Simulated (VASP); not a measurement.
# TaB2Mo (Amm2) in VASP: single point with PBEsol

Aim: the single point of TaB2Mo with PBEsol.

Program: VASP 6.6.1. These are calculated values, not measurements. Logs are shortened: lines on timing, memory, paths and dates and some standing lists are left out, and cuts for length are marked.

## (1) The cell of the first run

The structure is orthorhombic, space group Amm2 (No. 38). Conventional cell: a = 3.122 Å, b = 3.223 Å, c = 8.569 Å, α = 90.00°, β = 90.00°, γ = 90.00°. Within 3.1 Å of Ta (site symmetry mm2) lie 7 B at 2.37 to 2.52 Å and 6 Mo at 2.87 to 2.94 Å. Within 2.5 Å of B (site symmetry mm2) lie 2 B at 1.86 Å and 4 Ta at 2.37 Å and 2 Mo at 2.37 Å. B (site symmetry mm2) has 2 B at 1.86 Å and 4 Mo at 2.36 Å and 2 Ta at 2.39 Å within 2.5 Å. Within 3.1 Å of Mo (site symmetry mm2) lie 7 B at 2.36 to 2.55 Å and 6 Ta at 2.87 to 2.94 Å.

## (2) Single point, PBEsol

Contents of INCAR:

```
PREC = Accurate
ENCUT = 520
EDIFF = 1E-7
ISMEAR = 0
SIGMA = 0.1
LREAL = False
LASPH = True
NELM = 100
ALGO = Normal
ISIF = 2
LWAVE = False
LCHARG = False
GGA = PS
NBANDS = 24
```

Contents of KPOINTS:

```
Automatic mesh
0
Gamma
  14 14 14
```

Contents of POSCAR:

```
TaB2Mo
1.0
    3.1220469100      0.0000000000      0.0000000000
    0.0000000000      1.6116044400      4.2844537800
    0.0000000000     -1.6116044400      4.2844537800
Ta B Mo
1 2 1
Direct
    0.0000000000      0.1459967600      0.1459967600
    0.5000000000      0.5586320900      0.5586320900
    0.0000000000      0.4397180100      0.4397180100
    0.5000000000      0.8556531400      0.8556531400
```

Potentials or basis: VASP PAW PBE potentials, release 64 (Ta_pv, B, Mo_sv).

Launch:

```console
$ cat potpaw_PBE.64/Ta_pv/POTCAR potpaw_PBE.64/B/POTCAR potpaw_PBE.64/Mo_sv/POTCAR > POTCAR
$ mpirun -np 1 vasp_std > vasp.out
```

OUTCAR:

```text
PREC = Accurate
   ENCUT = 520
   EDIFF = 1E-7
   ISMEAR = 0
   LREAL = False
   LASPH = True
   NELM = 100
   ISIF = 2
   GGA = PS

 ion  position               nearest neighbor table
   1  0.000  0.146  0.146-   2 2.37   2 2.37   2 2.37   2 2.37   3 2.39   3 2.39   3 2.52   4 2.87
                             4 2.87   4 2.87   4 2.87   4 2.94   4 2.94
   2  0.500  0.559  0.559-   3 1.86   3 1.86   1 2.37   1 2.37   1 2.37   1 2.37   4 2.37   4 2.37
                             4 2.55
   3  0.000  0.440  0.440-   2 1.86   2 1.86   4 2.36   4 2.36   4 2.36   4 2.36   1 2.39   1 2.39
                             1 2.52
   4  0.500  0.856  0.856-   3 2.36   3 2.36   3 2.36   3 2.36   2 2.37   2 2.37   2 2.55   1 2.87
                             1 2.87   1 2.87   1 2.87   1 2.94   1 2.94

  LATTYP: Found a base centered orthorhombic cell.
 ALAT       =     3.2232088800
 B/A-ratio  =     2.6585020950
 C/A-ratio  =     0.9686145162

  Lattice vectors:

 A1 = (   0.0000000000,   1.6116044400,  -4.2844537800)
 A2 = (   0.0000000000,   1.6116044400,   4.2844537800)
 A3 = (   3.1220469100,   0.0000000000,   0.0000000000)

Analysis of symmetry for initial positions (statically):
=====================================================================
 Subroutine PRICEL returns:
 Original cell was already a primitive cell.

 Routine SETGRP: Setting up the symmetry group for a
 base centered orthorhombic supercell.

 Subroutine GETGRP returns: Found  4 space group operations
 (whereof  4 operations were pure point group operations)
 out of a pool of  8 trial point group operations.

The static configuration has the point symmetry C_2v.

Analysis of symmetry for dynamics (positions and initial velocities):
=====================================================================
 Subroutine PRICEL returns:
 Original cell was already a primitive cell.

 Routine SETGRP: Setting up the symmetry group for a
 base centered orthorhombic supercell.

 Subroutine GETGRP returns: Found  4 space group operations
 (whereof  4 operations were pure point group operations)
 out of a pool of  8 trial point group operations.

The dynamic configuration has the point symmetry C_2v.

 Subroutine INISYM returns: Found  4 space group operations
 (whereof  4 operations are pure point group operations),
 and found     1 'primitive' translations

----------------------------------------------------------------------------------------

                                     Primitive cell

  volume of cell :      43.1145

  direct lattice vectors                    reciprocal lattice vectors
     3.122046910  0.000000000  0.000000000     0.320302682  0.000000000  0.000000000
     0.000000000  1.611604440  4.284453780     0.000000000  0.310249828  0.116700991
     0.000000000 -1.611604440  4.284453780     0.000000000 -0.310249828  0.116700991

  length of vectors
     3.122046910  4.577533513  4.577533513     0.320302682  0.331472588  0.331472588

  position of ions in fractional coordinates (direct lattice)
     0.000000000  0.145996760  0.145996760
     0.500000000  0.558632090  0.558632090
     0.000000000  0.439718010  0.439718010
     0.500000000  0.855653140  0.855653140

  ion indices of the primitive-cell ions
   primitive index   ion index
                 1           1
                 2           2
                 3           3
                 4           4

----------------------------------------------------------------------------------------

 KPOINTS: Automatic mesh

Automatic generation of k-mesh.
 Grid dimensions read from file:
 generate k-points for:   14   14   14

 Generating k-lattice:

  Cartesian coordinates                     Fractional coordinates (reciprocal lattice)
     0.022878763  0.000000000  0.000000000     0.071428571  0.000000000  0.000000000
     0.000000000  0.022160702  0.008335785     0.000000000  0.071428571  0.000000000
     0.000000000 -0.022160702  0.008335785     0.000000000  0.000000000  0.071428571

  Length of vectors
     0.022878763  0.023676613  0.023676613

  Shift w.r.t. Gamma in fractional coordinates (k-lattice)
     0.000000000  0.000000000  0.000000000

 Subroutine IBZKPT returns following result:
 ===========================================

 Found    456 irreducible k-points:

 Following reciprocal coordinates:
            Coordinates               Weight
  0.000000  0.000000  0.000000      1.000000
  0.071429  0.000000  0.000000      2.000000
  0.142857  0.000000  0.000000      2.000000
  0.214286  0.000000  0.000000      2.000000
  0.285714  0.000000  0.000000      2.000000
  0.357143  0.000000  0.000000      2.000000
[... 16 lines left out ...]
  0.428571  0.142857  0.000000      8.000000
  0.500000  0.142857  0.000000      4.000000
 [... further k-points ...]
   k-points           NKPTS =    456   k-points in BZ     NKDIM =    456   number of bands    NBANDS=     24
   number of dos      NEDOS =    301   number of ions     NIONS =      4
   total plane-waves  NPLWV =  31104
   dimension x,y,z NGX =    24 NGY =   36 NGZ =   36
   dimension x,y,z NGXF=    48 NGYF=   72 NGZF=   72
   ions per type =               1   2   1
   NGX,Y,Z   is equivalent  to a cutoff of  12.78, 13.07, 13.07 a.u.
   NGXF,Y,Z  is equivalent  to a cutoff of  25.56, 26.15, 26.15 a.u.
 SYSTEM =  unknown system
   PREC   = accura    normal or accurate (medium, high low for compatibility)
   ISTART =      0    job   : 0-new  1-cont  2-samecut
   ICHARG =      2    charge: 1-file 2-atom 10-const
   ISPIN  =      1    spin polarized calculation?
   LNONCOLLINEAR =      F non collinear calculations
   LSORBIT =      F    spin-orbit coupling
   LASPH  =      T    aspherical Exc in radial PAW
   ENCUT  =  520.0 eV  38.22 Ry    6.18 a.u.   5.80  8.51  8.51*2*pi/ulx,y,z
   NELM   =    100;   NELMIN=  2; NELMDL= -5     # of ELM steps
   EDIFF  = 0.1E-06   stopping-criterion for ELM
   LREAL  =      F    real-space projection
   EDIFFG = 0.1E-05   stopping-criterion for IOM
   NSW    =      0    number of steps for IOM
   IBRION =     -1    ionic relax: 0-MD 1-quasi-New 2-CG
   NFREE  =      0    steps in history (QN), initial steepest desc. (CG)
   ISIF   =      2    stress and relaxation
   ISYM   =      2    0-nonsym 1-usesym 2-fastsym
   POTIM  = 0.5000    time-step for ionic-motion
   TEBEG  =    0.0;   TEEND  =   0.0 temperature during run
   PSTRESS=    0.0 pullay stress
   NELECT =      31.0000    total number of electrons
   NUPDOWN=      -1.0000    fix difference up-down
   EMIN   =  10.00;   EMAX   =-10.00  energy-range for DOS
   EFERMI =   0.00;   METHOD = LEGACY
   ISMEAR =     0;   SIGMA  =   0.10  broadening in eV -4-tet -1-fermi 0-gaus
   EFERMI_NEDOS =   21; number of points for ismear=-14 and -15
   IALGO  =     38    algorithm
   IMIX   =      4    mixing-type and parameters
     AMIX     =   0.40;   BMIX     =  1.00
     AMIX_MAG =   1.60;   BMIX_MAG =  1.00
  volume/ion in A,a.u.               =      10.78        72.74
  Fermi-wavevector in a.u.,A,eV,Ry     =   1.466631  2.771531 29.266232  2.151007
  Thomas-Fermi vector in A             =   2.582346
   LORBIT       =      0    0 simple, 1 ext, 2 COOP (PROOUT), +10 PAW based schemes
   GGA     = PS    functional components
   LHFCALC =     F    Hartree Fock is set to
   AEXX    =    0.0000 exact exchange contribution
   IVDW    =     0    specifies the selected vdW correction
   LEPSILON=     F    determine dielectric tensor
   LRPA    =     F    only Hartree local field effects (RPA)
 non-spin polarized calculation
 Gauss-broadening in eV      SIGMA  =   0.10
  energy-cutoff  :      520.00
  volume of cell :       43.11
 maximum number of plane-waves:      1184
 NGX is ok and might be reduce to    24
   NGX = 11   NGY = 17   NGZ = 17

 number of electron      30.9999999 magnetization

 Free energy of the ion-electron system (eV)
  ---------------------------------------------------
  ext. energy  EPLUGINS =         0.00000000
  ---------------------------------------------------
  free energy    TOTEN  =       -41.27979676 eV

  energy without entropy =      -41.27186658  energy(sigma->0) =      -41.27583167

 E-fermi :   9.9105     XC(G=0): -13.3636

 val. band max:        9.9048738401   @ k =   0.0714   0.4286   0.2143
 cond. band min:       9.9107772995   @ k =   0.0714   0.2857   0.2857
 fundamental gap:      0.0059034594
 Fermi energy:         9.9104884339

 k-point     1 :       0.0000    0.0000    0.0000
  band No.  band energies     occupation
      1     -51.3287      2.00000
      2     -25.6758      2.00000
      3     -25.4474      2.00000
      4     -25.3855      2.00000
      5     -24.4959      2.00000
      6     -24.4902      2.00000
[... 16 lines left out ...]
     23      17.5475      0.00000
     24      17.6227      0.00000

 k-point     2 :       0.0714    0.0000    0.0000
  band No.  band energies     occupation
      1     -51.3275      2.00000
      2     -25.6674      2.00000
      3     -25.4449      2.00000
      4     -25.3997      2.00000
      5     -24.4961      2.00000
      6     -24.4945      2.00000
[... 16 lines left out ...]
     23      17.4942      0.00000
     24      17.5012      0.00000

 k-point     3 :       0.1429    0.0000    0.0000
  band No.  band energies     occupation
      1     -51.3242      2.00000
      2     -25.6435      2.00000
      3     -25.4391      2.00000
      4     -25.4380      2.00000
      5     -24.5143      2.00000
      6     -24.4907      2.00000
[... 16 lines left out ...]
     23      16.9557      0.00000
     24      17.3355      0.00000

 k-point     4 :       0.2143    0.0000    0.0000
  band No.  band energies     occupation
      1     -51.3195      2.00000
      2     -25.6078      2.00000
      3     -25.4950      2.00000
      4     -25.4279      2.00000
      5     -24.5522      2.00000
      6     -24.5203      2.00000
[... 16 lines left out ...]
     23      17.0807      0.00000
     24      17.2062      0.00000

 k-point     5 :       0.2857    0.0000    0.0000
  band No.  band energies     occupation
      1     -51.3142      2.00000
      2     -25.5704      2.00000
      3     -25.5516      2.00000
      4     -25.4166      2.00000
      5     -24.6346      2.00000
      6     -24.5645      2.00000
[... 16 lines left out ...]
     23      16.7825      0.00000
     24      17.8157      0.00000

 k-point     6 :       0.3571    0.0000    0.0000
  band No.  band energies     occupation
      1     -51.3094      2.00000
      2     -25.6115      2.00000
      3     -25.5247      2.00000
      4     -25.4064      2.00000
      5     -24.7159      2.00000
      6     -24.5986      2.00000
[... 16 lines left out ...]
     23      16.5109      0.00000
     24      17.5862      0.00000
[... 379 lines left out ...]
 k-point    21 :       0.2857    0.1429    0.0000
  band No.  band energies     occupation
      1     -51.3110      2.00000
      2     -25.5827      2.00000
      3     -25.5314      2.00000
      4     -25.4702      2.00000
      5     -24.6377      2.00000
      6     -24.5634      2.00000
[... 16 lines left out ...]
     23      17.1508      0.00000
     24      17.3402      0.00000

 k-point    22 :       0.3571    0.1429    0.0000
  band No.  band energies     occupation
      1     -51.3062      2.00000
      2     -25.6177      2.00000
      3     -25.5172      2.00000
      4     -25.4618      2.00000
      5     -24.7027      2.00000
      6     -24.5939      2.00000
[... 16 lines left out ...]
     23      16.7175      0.00000
     24      17.3643      0.00000

 k-point    23 :       0.4286    0.1429    0.0000
  band No.  band energies     occupation
      1     -51.3029      2.00000
      2     -25.6528      2.00000
      3     -25.4970      2.00000
      4     -25.4547      2.00000
      5     -24.7476      2.00000
      6     -24.6179      2.00000
[... 16 lines left out ...]
     23      16.1913      0.00000
     24      17.5642      0.00000

 k-point    24 :       0.5000    0.1429    0.0000
  band No.  band energies     occupation
      1     -51.3017      2.00000
      2     -25.6657      2.00000
      3     -25.4901      2.00000
      4     -25.4515      2.00000
      5     -24.7631      2.00000
      6     -24.6272      2.00000
[... 16 lines left out ...]
     23      15.8433      0.00000
     24      17.8675      0.00000

 [... further k-points ...]

------------------------ aborting loop because EDIFF is reached ----------------------------------------

  FORCE on cell =-STRESS in cart. coord.  units (eV):
  Direction    XX          YY          ZZ          XY          YZ          ZX
  --------------------------------------------------------------------------------------
  -------------------------------------------------------------------------------------
  Total       -1.1529290     -0.9904461     -1.0282903      0.0000000      0.0000000      0.0000000
  in kB      -42.8439790    -36.8059561    -38.2122817      0.0000000      0.0000000      0.0000000
  external PRESSURE =     -39.2874056 kB  Pullay stress =       0.0000000 kB

 VOLUME and BASIS-vectors are now :
 -----------------------------------------------------------------------------
  energy-cutoff  :      520.00
  volume of cell :       43.11
      direct lattice vectors                 reciprocal lattice vectors
     3.122046910  0.000000000  0.000000000     0.320302682  0.000000000  0.000000000
     0.000000000  1.611604440  4.284453780     0.000000000  0.310249828  0.116700991
     0.000000000 -1.611604440  4.284453780     0.000000000 -0.310249828  0.116700991

 POSITION                                       TOTAL-FORCE (eV/Angst)
 -----------------------------------------------------------------------------------
      0.00000      0.00000      1.25103         0.000000      0.000000      0.065212
      1.56102      0.00000      4.78687         0.000000      0.000000      0.021357
      0.00000      0.00000      3.76790         0.000000      0.000000     -0.034783
      1.56102      0.00000      7.33201         0.000000      0.000000     -0.051785
 -----------------------------------------------------------------------------------
    total drift:                                0.000000      0.000000     -0.000069

  FREE ENERGIE OF THE ION-ELECTRON SYSTEM (eV)
  ---------------------------------------------------
  free  energy   TOTEN  =       -41.2797967598 eV

  energy  without entropy=      -41.2718665818  energy(sigma->0) =      -41.27583167
```

It took 5.5 min on 1 thread of Intel Xeon 6975P-C, shared host; peak memory 0.58 GiB.

Results:

* Free energy: -41.2798 eV
* Pressure: -3.9 GPa
* Largest force: 0.065 eV/Å

Forces in eV/Å, atoms in the order of the input:
```
Ta   0.000  0.000  0.065
B    0.000  0.000  0.021
B    0.000  0.000 -0.035
Mo   0.000  0.000 -0.052
```

Caveat: the PAW data sets were made with another functional, which shifts forces and pressure a little; spin-orbit coupling is left out, which moves the levels of the heavy elements.
